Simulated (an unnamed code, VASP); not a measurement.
# Hf23Mo12S24O46 (amorphous HfO2 against MoS2, 9.0 A) in two plane-wave programs

Wanted: the spread between two codes on one cell, functional and k mesh. Of the first pair: The structure shown is the start of the unnamed-code relaxation below; VASP solves that cell, so the two are compared at the walk's first step.

Main program and level: unnamed code; plane waves, with VASP 6.6.1 beside it; PBE with D3(BJ).

### Step 1. Starting point

The cell holds 105 atoms: 12 Mo, 24 S, 23 Hf and 46 O. Cell: a = 9.540 Å, b = 11.016 Å, c = 16.369 Å, α = 90.0°, β = 90.0°, γ = 90.0°. It derives from MoS2 (one layer of 2H-MoS2 (a = 3.18 A), 3 x 2 rectangular cells). A slab of one layer of 2H-MoS2 (a = 3.18 A), 3 x 2 rectangular cells. 69 atoms (23 Hf, 46 O) packed at random between the slab and its periodic image at 8.5 g/cm^3 (a layer of 9.0 A) and pushed apart as soft spheres. Langevin MD at fixed cell with the MACE-MP-0b2 small potential (Batatia et al., arXiv:2401.00096), steps of 2 fs: 0.84 ps at 3200 K with the crystal held, 3200 to 900 K in 2.4 ps with the crystal held, 900 to 300 K in 1.2 ps with its inner planes held; soft walls kept the melt off the sheet. Then all atoms and the cell's height relaxed. The structure's axis is c.

### Step 2. The unnamed code: relaxation, PBE with D3(BJ)

The unnamed code runs on its default PAW (the set named soft_2) files.

The two programs are compared at the cell with which this relaxation starts, whose forces are those of its first step.

input.yaml reads:

```yaml
crystal:
  lattice:
    - [9.54, 0.0, 0.0]
    - [0.0, 11.01584, 0.0]
    - [0.0, 0.0, 16.3692]
  atoms:
    - { symbol: Mo, position: [0.99626, 0.98966, 0.16493] }
    - { symbol: S, position: [0.16331, 0.07595, 0.2592] }
    - { symbol: S, position: [0.16241, 0.07204, 0.06898] }
    - { symbol: Mo, position: [0.16168, 0.23989, 0.16254] }
    - { symbol: S, position: [0.99254, 0.32312, 0.2578] }
    - { symbol: S, position: [0.99739, 0.32335, 0.06593] }
    - { symbol: Mo, position: [0.99605, 0.49032, 0.16256] }
    - { symbol: S, position: [0.16306, 0.5725, 0.25866] }
    - { symbol: S, position: [0.1625, 0.57468, 0.06788] }
    - { symbol: Mo, position: [0.16339, 0.73968, 0.16473] }
    - { symbol: S, position: [0.99591, 0.82185, 0.26165] }
    - { symbol: S, position: [0.99663, 0.82337, 0.06977] }
    - { symbol: Mo, position: [0.32995, 0.98963, 0.16405] }
    - { symbol: S, position: [0.4981, 0.07346, 0.25748] }
    - { symbol: S, position: [0.49556, 0.07177, 0.06722] }
    - { symbol: Mo, position: [0.49613, 0.23946, 0.16139] }
    - { symbol: S, position: [0.32869, 0.32296, 0.25631] }
    - { symbol: S, position: [0.32896, 0.32348, 0.06713] }
    - { symbol: Mo, position: [0.32919, 0.49067, 0.16242] }
    - { symbol: S, position: [0.49778, 0.57201, 0.25762] }
    - { symbol: S, position: [0.4954, 0.57467, 0.0667] }
    - { symbol: Mo, position: [0.49699, 0.74008, 0.16291] }
    - { symbol: S, position: [0.33233, 0.82239, 0.25902] }
    - { symbol: S, position: [0.32904, 0.82317, 0.0688] }
    - { symbol: Mo, position: [0.66362, 0.98967, 0.1621] }
    - { symbol: S, position: [0.828, 0.07536, 0.25746] }
    - { symbol: S, position: [0.83184, 0.0716, 0.06715] }
    - { symbol: Mo, position: [0.82967, 0.24001, 0.16051] }
    - { symbol: S, position: [0.66313, 0.3252, 0.25595] }
    - { symbol: S, position: [0.66257, 0.32254, 0.0657] }
[... 69 atom lines left out ...]
    - { symbol: O, position: [0.01708, 0.54966, 0.66887] }
    - { symbol: O, position: [0.21023, 0.01024, 0.70179] }
    - { symbol: O, position: [0.81652, 0.62791, 0.78597] }
    - { symbol: O, position: [0.95395, 0.40859, 0.84472] }
    - { symbol: O, position: [0.12968, 0.76492, 0.6694] }
    - { symbol: O, position: [0.26144, 0.75406, 0.53194] }
kpoints:
  mp_grid: { grid: [1, 1, 1] }
hamiltonian:
  xc: pbe
  dispersion: d3bj
scf:
  occupations: { method: fermi_dirac, width: 0.025 }
output:
  forces: true
relax:
  f_tol: 0.04
  max_steps: 250
  cell: { fix: [a, b, alpha, beta, gamma] }
```

On the command line:

```bash
$ dft run input.yaml --threads 4 --pin off --max-ram 15872MiB --backend cpu --events-out ev --progress --plain --runs-dir out
```

Numbers of over 12 decimals in the logs are rounded to 6 here.

What it wrote:

```text
Engine: dft, aarch64-unknown-linux-gnu
Pseudopotentials: kind: paw
Pseudopotential: Mo, paw, valence charge 14, recommended cutoff 420 eV (normal), Mo.paw
Pseudopotential: S, paw, valence charge 6, recommended cutoff 420 eV (normal), S.paw
Pseudopotential: Hf, paw, valence charge 26, recommended cutoff 420 eV (normal), Hf.paw
Pseudopotential: O, paw, valence charge 6, recommended cutoff 420 eV (normal), O.paw
Functional definition: PBE
  parameter kappa = 0.804
  parameter beta = 0.066725
  exchange = pbe_x(kappa = kappa, mu = beta*pi^2/3)
  correlation = pbe_c(beta = beta)
Crystal: 105 atoms, lattice volume = 1720.257 Å³
Basis set: ecut = 420 eV, 33597 PW (Γ), exchange–correlation on 128×150×240 points (8 copies of the dense FFT grid, shifted against one another)
Bands: 712, of which v1, the nominal top of the filled ones, is band 593 counted from 1 (592 counted from 0)
Symmetry: 1 space group operations
Space group: P1 (ITA 1), of the structure as read, at distance tolerance 1.2e-4 Å
k-points: 1
Non-local potential: Mo, projectors of the file, l = 0: 3, l = 1: 2, l = 2: 2, l = 3: 1
Non-local potential: S, projectors of the file, l = 0: 2, l = 1: 2, l = 2: 2
Non-local potential: Hf, projectors of the file, l = 0: 3, l = 1: 2, l = 2: 2, l = 3: 3
Non-local potential: O, projectors of the file, l = 0: 2, l = 1: 2, l = 2: 1
PAW form: soft (Blöchl's): semilocal exchange-correlation on the pseudo side does not see the compensation charge
PAW one-centre angular grid: Mo, 590 points (default); XC on 64 Gauss nodes
PAW one-centre angular grid: S, 110 points (default); XC on 64 Gauss nodes
PAW one-centre angular grid: Hf, 590 points (default); XC on 64 Gauss nodes
PAW one-centre angular grid: O, 110 points (default); XC on 64 Gauss nodes
Initial density: superposition of atomic densities (neutral atoms: chi_scale 0, normalization atom), corrected by the library's trained network
Initial wavefunctions: pseudopotential atomic-orbital guess
Functional: x = pbe(κ = 0.804, μ = 0.219515), c = pbe(β = 0.066725)
SCF iter   1: F=—  HF=-468978.922141 eV  |F-HF|=—  |Δ(HF+E_count)|=         —  Δρ=5.45e-3  dr2=1.41e0  ethr=1.77e-3  ⟨swp⟩=6.0  Hψ=2526  notcnv=0  defer=2
preconditioner: auto → Resta (q_TF=auto, 2.564 Å⁻¹)  ε∞=4.7  [insulator: Δε(μ)=1.640 eV  Ē_g=15.054 eV  σ=0.025 eV  W_gap=1.00  n_scr=474 (ndim 8)  ℏωp=28.9 eV  f_vac=0.169  D(μ)=0.00/eV (n_scr^D=0)  ε∞_Penn≈4.7]
SCF iter   2: F=—  HF=-468978.722475 eV  |F-HF|=—  |Δ(HF+E_count)|=   2.00e-1  Δρ=3.08e-3  dr2=5.11e-1  ethr=1.19e-4  ⟨swp⟩=2.0  Hψ=1262  notcnv=0  defer=115
SCF iter   3: F=—  HF=-468978.665265 eV  |F-HF|=—  |Δ(HF+E_count)|=   5.72e-2  Δρ=2.74e-3  dr2=4.90e-1  ethr=4.31e-5  ⟨swp⟩=3.0  Hψ=1162  notcnv=0  defer=115
SCF iter   4: F=—  HF=-468978.602485 eV  |F-HF|=—  |Δ(HF+E_count)|=   6.28e-2  Δρ=1.35e-3  dr2=1.07e-1  ethr=4.13e-5  ⟨swp⟩=2.0  Hψ=1354  notcnv=0  defer=115
SCF iter   5: F=—  HF=-468978.585158 eV  |F-HF|=—  |Δ(HF+E_count)|=   1.73e-2  Δρ=5.89e-4  dr2=1.38e-2  ethr=8.99e-6  ⟨swp⟩=2.0  Hψ=822  notcnv=0  defer=115
SCF iter   6: F=—  HF=-468978.581853 eV  |F-HF|=—  |Δ(HF+E_count)|=   3.30e-3  Δρ=3.28e-4  dr2=3.75e-3  ethr=1.17e-6  ⟨swp⟩=2.0  Hψ=1015  notcnv=0  defer=115
SCF iter   7: F=—  HF=-468978.581573 eV  |F-HF|=—  |Δ(HF+E_count)|=   2.80e-4  Δρ=2.31e-4  dr2=2.20e-3  ethr=3.16e-7  ⟨swp⟩=2.0  Hψ=1015  notcnv=0  defer=115
SCF iter   8: F=—  HF=-468978.581514 eV  |F-HF|=—  |Δ(HF+E_count)|=   5.87e-5  Δρ=9.85e-5  dr2=2.85e-4  ethr=1.85e-7  ⟨swp⟩=2.0  Hψ=819  notcnv=0  defer=115
SCF iter   9: F=—  HF=-468978.581677 eV  |F-HF|=—  |Δ(HF+E_count)|=   1.63e-4  Δρ=3.99e-5  dr2=4.26e-5  ethr=2.40e-8  ⟨swp⟩=2.0  Hψ=1015  notcnv=0  defer=115
SCF iter  10: F=—  HF=-468978.582566 eV  |F-HF|=—  |Δ(HF+E_count)|=   8.88e-4  Δρ=2.32e-5  dr2=1.66e-5  ethr=3.60e-9  ⟨swp⟩=2.0  Hψ=1301  notcnv=0  defer=115
SCF iter  11: F=—  HF=-468978.582572 eV  |F-HF|=—  |Δ(HF+E_count)|=   6.13e-6  Δρ=1.32e-5  dr2=6.44e-6  ethr=1.40e-9  ⟨swp⟩=2.0  Hψ=1012  notcnv=0  defer=115
SCF iter  12: F=—  HF=-468978.582573 eV  |F-HF|=—  |Δ(HF+E_count)|=   1.11e-6  Δρ=7.03e-6  dr2=1.34e-6  ethr=5.43e-10  ⟨swp⟩=2.0  Hψ=819  notcnv=0  defer=115
SCF iter  13: F=—  HF=-468978.582574 eV  |F-HF|=—  |Δ(HF+E_count)|=   8.99e-7  Δρ=4.58e-6  dr2=7.27e-7  ethr=1.13e-10  ⟨swp⟩=2.0  Hψ=1006  notcnv=0  defer=115
SCF iter  14: F=—  HF=-468978.582574 eV  |F-HF|=—  |Δ(HF+E_count)|=   2.20e-7  Δρ=2.11e-6  dr2=1.93e-7  ethr=6.13e-11  ⟨swp⟩=2.0  Hψ=819  notcnv=0  defer=115
SCF iter  15: F=-468978.582574 eV  HF=-468978.582574 eV  |F-HF|=1.98e-9  |Δ(HF+E_count)|=   5.27e-8  Δρ=9.89e-7  dr2=3.42e-8  ethr=8.43e-12  ⟨swp⟩=4.0  Hψ=2276  notcnv=0
SCF 1 converged in 15 iterations: F = -468978.582574 eV  dr2 = 3.42e-8
  greatest PAW one-centre occupation: 0.999 electrons in one spin orbital (limit 2), on the Hf atom at site 46 (counted from 0), in its partial waves of l = 0
[...]
- [9.54, 0, 0]
    - [0, 11.01584, 0]
    - [0, 0, 15.741389]
  atoms:
    - { symbol: Mo, position: [1.032010, 0.976031, 0.150548] }
    - { symbol: S, position: [0.196634, 0.064540, 0.248087] }
    - { symbol: S, position: [0.199533, 0.057526, 0.051602] }
    - { symbol: Mo, position: [0.199413, 0.226889, 0.146435] }
    - { symbol: S, position: [1.031234, 0.310960, 0.243173] }
    - { symbol: S, position: [1.030902, 0.306575, 0.046690] }
    - { symbol: Mo, position: [1.032072, 0.476861, 0.144876] }
    - { symbol: S, position: [0.197102, 0.556434, 0.247349] }
    - { symbol: S, position: [0.201816, 0.560483, 0.049283] }
    - { symbol: Mo, position: [0.199376, 0.725326, 0.150371] }
    - { symbol: S, position: [1.029090, 0.806157, 0.247805] }
    - { symbol: S, position: [1.033985, 0.809687, 0.050326] }
    - { symbol: Mo, position: [0.364566, 0.976035, 0.152425] }
    - { symbol: S, position: [0.533423, 0.058747, 0.250558] }
    - { symbol: S, position: [0.529444, 0.057688, 0.052809] }
    - { symbol: Mo, position: [0.533957, 0.225345, 0.150520] }
    - { symbol: S, position: [0.364520, 0.307972, 0.246567] }
    - { symbol: S, position: [0.371548, 0.309501, 0.050526] }
    - { symbol: Mo, position: [0.366785, 0.476014, 0.149170] }
    - { symbol: S, position: [0.535831, 0.555430, 0.248224] }
    - { symbol: S, position: [0.533096, 0.560579, 0.050494] }
    - { symbol: Mo, position: [0.533203, 0.725884, 0.151517] }
    - { symbol: S, position: [0.365340, 0.807587, 0.250743] }
    - { symbol: S, position: [0.366815, 0.808906, 0.053135] }
    - { symbol: Mo, position: [0.698380, 0.975233, 0.150029] }
    - { symbol: S, position: [0.864964, 0.059073, 0.248213] }
    - { symbol: S, position: [0.865344, 0.055566, 0.050224] }
    - { symbol: Mo, position: [0.865694, 0.224242, 0.147115] }
    - { symbol: S, position: [0.703117, 0.309482, 0.246804] }
    - { symbol: S, position: [0.699141, 0.306283, 0.049496] }
    - { symbol: Mo, position: [0.701189, 0.475226, 0.147078] }
    - { symbol: S, position: [0.867690, 0.558420, 0.245459] }
    - { symbol: S, position: [0.864470, 0.560142, 0.046507] }
    - { symbol: Mo, position: [0.864633, 0.725644, 0.147364] }
    - { symbol: S, position: [0.701190, 0.808291, 0.249131] }
    - { symbol: S, position: [0.696190, 0.809474, 0.050064] }
    - { symbol: Hf, position: [0.756316, 0.450937, 0.805330] }
    - { symbol: Hf, position: [0.839580, 0.523654, 0.578967] }
    - { symbol: Hf, position: [0.850532, 0.00986829, 0.547751] }
    - { symbol: Hf, position: [0.412093, 0.323541, 0.852892] }
    - { symbol: Hf, position: [0.301334, 0.881868, 0.634271] }
    - { symbol: Hf, position: [0.268976, 0.328790, 0.482970] }
    - { symbol: Hf, position: [0.363819, 0.649899, 0.819134] }
    - { symbol: Hf, position: [0.642371, 0.785454, 0.522473] }
    - { symbol: Hf, position: [0.594078, 0.482744, 0.433501] }
    - { symbol: Hf, position: [0.641439, 0.734612, 0.729682] }
    - { symbol: Hf, position: [0.155327, 0.615197, 0.607259] }
    - { symbol: Hf, position: [0.296116, 0.172031, 0.676569] }
    - { symbol: Hf, position: [0.040630, 0.255797, 0.850486] }
    - { symbol: Hf, position: [0.498294, 0.966841, 0.830867] }
    - { symbol: Hf, position: [0.866115, 0.284823, 0.460917] }
    - { symbol: Hf, position: [0.00176968, 0.687936, 0.776389] }
    - { symbol: Hf, position: [0.534691, 0.149234, 0.508261] }
    - { symbol: Hf, position: [0.061838, 0.807883, 0.473268] }
    - { symbol: Hf, position: [0.162881, 0.924507, 0.821019] }
    - { symbol: Hf, position: [0.445209, 0.462750, 0.647790] }
    - { symbol: Hf, position: [0.899945, 0.243079, 0.668517] }
    - { symbol: Hf, position: [0.145171, 0.085563, 0.455022] }
    - { symbol: Hf, position: [0.828873, 0.018998, 0.801902] }
    - { symbol: O, position: [0.155296, 0.921411, 0.395627] }
    - { symbol: O, position: [0.952822, 0.359006, 0.565676] }
    - { symbol: O, position: [0.231211, 0.256174, 0.893484] }
    - { symbol: O, position: [0.945733, 0.857596, 0.808053] }
    - { symbol: O, position: [0.169375, 0.718549, 0.851816] }
    - { symbol: O, position: [0.638788, 0.979289, 0.511824] }
    - { symbol: O, position: [0.307508, 0.593824, 0.700574] }
    - { symbol: O, position: [0.397538, 0.039009, 0.598111] }
    - { symbol: O, position: [0.766662, 0.188135, 0.562931] }
    - { symbol: O, position: [0.773168, 0.399006, 0.683659] }
    - { symbol: O, position: [0.533726, 0.754062, 0.844269] }
    - { symbol: O, position: [0.885541, 0.052706, 0.671512] }
    - { symbol: O, position: [0.318218, 0.958976, 0.898787] }
    - { symbol: O, position: [0.850159, 0.839215, 0.490744] }
    - { symbol: O, position: [0.357790, 0.494418, 0.877317] }
    - { symbol: O, position: [0.605226, 0.491619, 0.560146] }
    - { symbol: O, position: [0.500870, 0.786341, 0.618520] }
    - { symbol: O, position: [0.072141, 0.957724, 0.548176] }
    - { symbol: O, position: [0.645133, 0.273506, 0.434453] }
    - { symbol: O, position: [0.556626, 0.556760, 0.739322] }
    - { symbol: O, position: [0.093455, 0.276229, 0.420116] }
    - { symbol: O, position: [0.367447, 0.342467, 0.729920] }
    - { symbol: O, position: [0.00275989, 0.626555, 0.515727] }
    - { symbol: O, position: [0.351894, 0.847188, 0.754517] }
[...]
- { symbol: O, position: [0.753450, 0.692608, 0.615186] }
    - { symbol: O, position: [0.834513, 0.212678, 0.790370] }
    - { symbol: O, position: [-0.00853232, 0.557297, 0.678756] }
    - { symbol: O, position: [0.193604, 0.016550, 0.711008] }
    - { symbol: O, position: [0.796171, 0.639428, 0.796852] }
    - { symbol: O, position: [0.944707, 0.422507, 0.855151] }
    - { symbol: O, position: [0.111387, 0.772496, 0.682372] }
    - { symbol: O, position: [0.240224, 0.758348, 0.537062] }
```

Wall time 15 min (4 threads of Arm Neoverse V2, shared host); peak memory 3.2 GiB.

The column dr2 measures how far the density is from self-consistency, as an energy; F and HF (Harris–Foulkes) agree once it is small.

### Step 3. VASP: single point, PBE with D3(BJ), start cell, pair 1

The same cell, functional, mesh and smearing now go to VASP, with its own data sets.

Lines of VASP's logs that name or quote its potential files are left out.

INCAR reads:

```
SYSTEM = Hf23Mo12S24O46
PREC = Accurate
ENCUT = 520
EDIFF = 1E-06
NELM = 120
ISMEAR = -1
SIGMA = 0.025
LREAL = Auto
ALGO = Normal
GGA = PE
IVDW = 12
NBANDS = 488
LASPH = .TRUE.
LORBIT = 11
LWAVE = .FALSE.
LCHARG = .FALSE.
ISIF = 2
GGA_COMPAT = .FALSE.
EFERMI = MIDGAP
NCORE = 2
```

POSCAR reads:

```
Hf23Mo12S24O46
1.0
    9.5400000000      0.0000000000      0.0000000000
    0.0000000000     11.0158400000      0.0000000000
    0.0000000000      0.0000000000     16.3692000000
Mo S Hf O
12 24 23 46
Direct
    0.9962578616      0.9896567125      0.1649317010
    0.1616771488      0.2398909207      0.1625369597
    0.9960482180      0.4903212102      0.1625613958
    0.1633857442      0.7396803149      0.1647301029
    0.3299475891      0.9896294790      0.1640520001
    0.4961320755      0.2394642624      0.1613884613
    0.3291928721      0.4906661680      0.1624208880
    0.4969916143      0.7400797397      0.1629096107
    0.6636163522      0.9896657904      0.1620971092
    0.8296750524      0.2400089326      0.1605087604
    0.6632389937      0.4904755334      0.1598612027
    0.8298846960      0.7397801711      0.1642780344
    0.1633123690      0.0759542622      0.2592002053
    0.1624109015      0.0720417145      0.0689771033
    0.9925366876      0.3231165304      0.2578012365
    0.9973899371      0.3233525541      0.0659286954
    0.1630607966      0.5725028686      0.2586626103
    0.1624947589      0.5746815495      0.0678774772
    0.9959119497      0.8218528955      0.2616499279
    0.9966247379      0.8233688942      0.0697712778
    0.4981027254      0.0734578570      0.2574774577
    0.4955555556      0.0717693794      0.0672177015
    0.3286897275      0.3229622071      0.2563106322
    0.3289622642      0.3234796439      0.0671321751
    0.4977777778      0.5720126654      0.2576179654
    0.4953983229      0.5746724716      0.0666984336
    0.3323270440      0.8223884879      0.2590230433
    0.3290356394      0.8231691818      0.0687999414
    0.8279979036      0.0753642028      0.2574591306
    0.8318448637      0.0715969005      0.0671505022
[... 69 atom lines left out ...]
    0.0170754717      0.5496630307      0.6688720280
    0.2102306080      0.0102398001      0.7017875034
    0.8165199161      0.6279139857      0.7859699924
    0.9539517820      0.4085934436      0.8447205728
    0.1296750524      0.7649167018      0.6693974049
    0.2614360587      0.7540596087      0.5319380300
```

KPOINTS reads:

```
Automatic mesh
0
Gamma
1 1 1
0 0 0
```

Potentials, in the order of the species: Mo_sv, S, Hf_pv and O (PBE family, release 64).

On the command line:

```bash
$ mpirun -np 8 vasp_gam
```

What it wrote:

```text
[banner, memory and clock lines left out]
running    8 mpi-ranks, on    1 nodes
[...]
LDA part: xc-table for (Slater+PW92), standard interpolation
 POSCAR, INCAR and KPOINTS ok, starting setup
[...]
entering main loop
       N       E                     dE             d eps       ncg     rms          rms(c)
DAV:   1     0.905930187578E+04    0.90593E+04   -0.51375E+05  1040   0.171E+03
DAV:   2    -0.236349678100E+03   -0.92957E+04   -0.89681E+04  1160   0.473E+02
DAV:   3    -0.107097692053E+04   -0.83463E+03   -0.82690E+03  1184   0.126E+02
DAV:   4    -0.109632910702E+04   -0.25352E+02   -0.25186E+02  1144   0.221E+01
[...]
DAV:  21    -0.943576557778E+03   -0.95580E-06   -0.16477E-05  1048   0.120E-02    0.110E-02
DAV:  22    -0.943576558549E+03   -0.77144E-06   -0.12116E-05  1016   0.812E-03    0.910E-03
DAV:  23    -0.943576558189E+03    0.36023E-06   -0.24632E-06   840   0.389E-03
   1 F= -.96987660E+03 E0= -.96987660E+03  d E =-.798070E-13
```

Parts of OUTCAR (step 3):

```text
  FREE ENERGIE OF THE ION-ELECTRON SYSTEM (eV)
  ---------------------------------------------------
  free  energy   TOTEN  =      -969.8765979129 eV

  energy  without entropy=     -969.8765979129  energy(sigma->0) =     -969.87659791
```

The run ends at a pressure of -3.12 GPa, with forces up to 0.66 eV/Å.

### Step 4. Comparison

Known differences besides the potentials themselves: the data sets hold 1186 valence electrons in the unnamed code (on its default PAW (the set named soft_2) files) and 818 in VASP; the cutoff is 420 eV in the unnamed code and 520 eV in VASP (PREC = Accurate, projectors in real space). Total energies have different zeros and are not compared.

Forces on 10 of the 105 atoms, those with the largest forces and the largest differences (eV/Å; atoms numbered as in POSCAR):

| atom | unnamed code x, y, z | VASP x, y, z |
| --- | --- | --- |
| S19 | -0.135, -0.093, -0.405 | -0.133, -0.093, -0.411 |
| Hf39 | 0.124, 0.009, 0.373 | 0.149, 0.061, 0.320 |
| Hf45 | 0.033, 0.154, 0.226 | 0.055, 0.141, 0.363 |
| Hf48 | -0.035, 0.230, 0.658 | -0.056, 0.170, 0.621 |
| Hf51 | -0.096, 0.187, 0.489 | -0.117, 0.183, 0.627 |
| Hf54 | 0.340, 0.072, 0.365 | 0.355, 0.158, 0.494 |
| Hf56 | -0.086, -0.011, 0.340 | -0.157, -0.028, 0.370 |
| O60 | 0.089, -0.075, -0.091 | 0.032, -0.037, 0.061 |
| O72 | -0.124, -0.015, 0.291 | -0.111, -0.027, 0.123 |
| O91 | 0.043, -0.019, -0.311 | -0.051, -0.102, -0.204 |

The forces differ by 50 meV/Å r.m.s., which is 39.4 % of the r.m.s. force of 0.127 eV/Å (both taken over all components).

### Step 5. The unnamed code: relaxation, PBE with D3(BJ)

This run makes the geometry at which the two programs are then compared. The cell compared in this pair holds 1654.28 Å³, against 1720.26 Å³ for the pair before.

The structure compared here is the end of the unnamed-code relaxation.

This is the run of step 2 again, met here at its other cell.

(Continued in part 2 of 2.)

[Lines on the potential files, build, host, timing and source positions are cut from VASP's logs without a mark.]

[Logs are printed without paths, hosts, clocks, repeated set-up lines and the standing remarks that a program may print on its own settings, such as how far it seeks lower states.]

[Hosts, paths, dates, database ids (printed as entryN), source tags and the programs' standing remarks are cut or masked in the printed files.]

[VASP runs that did not converge can be left out without a line of their own.]
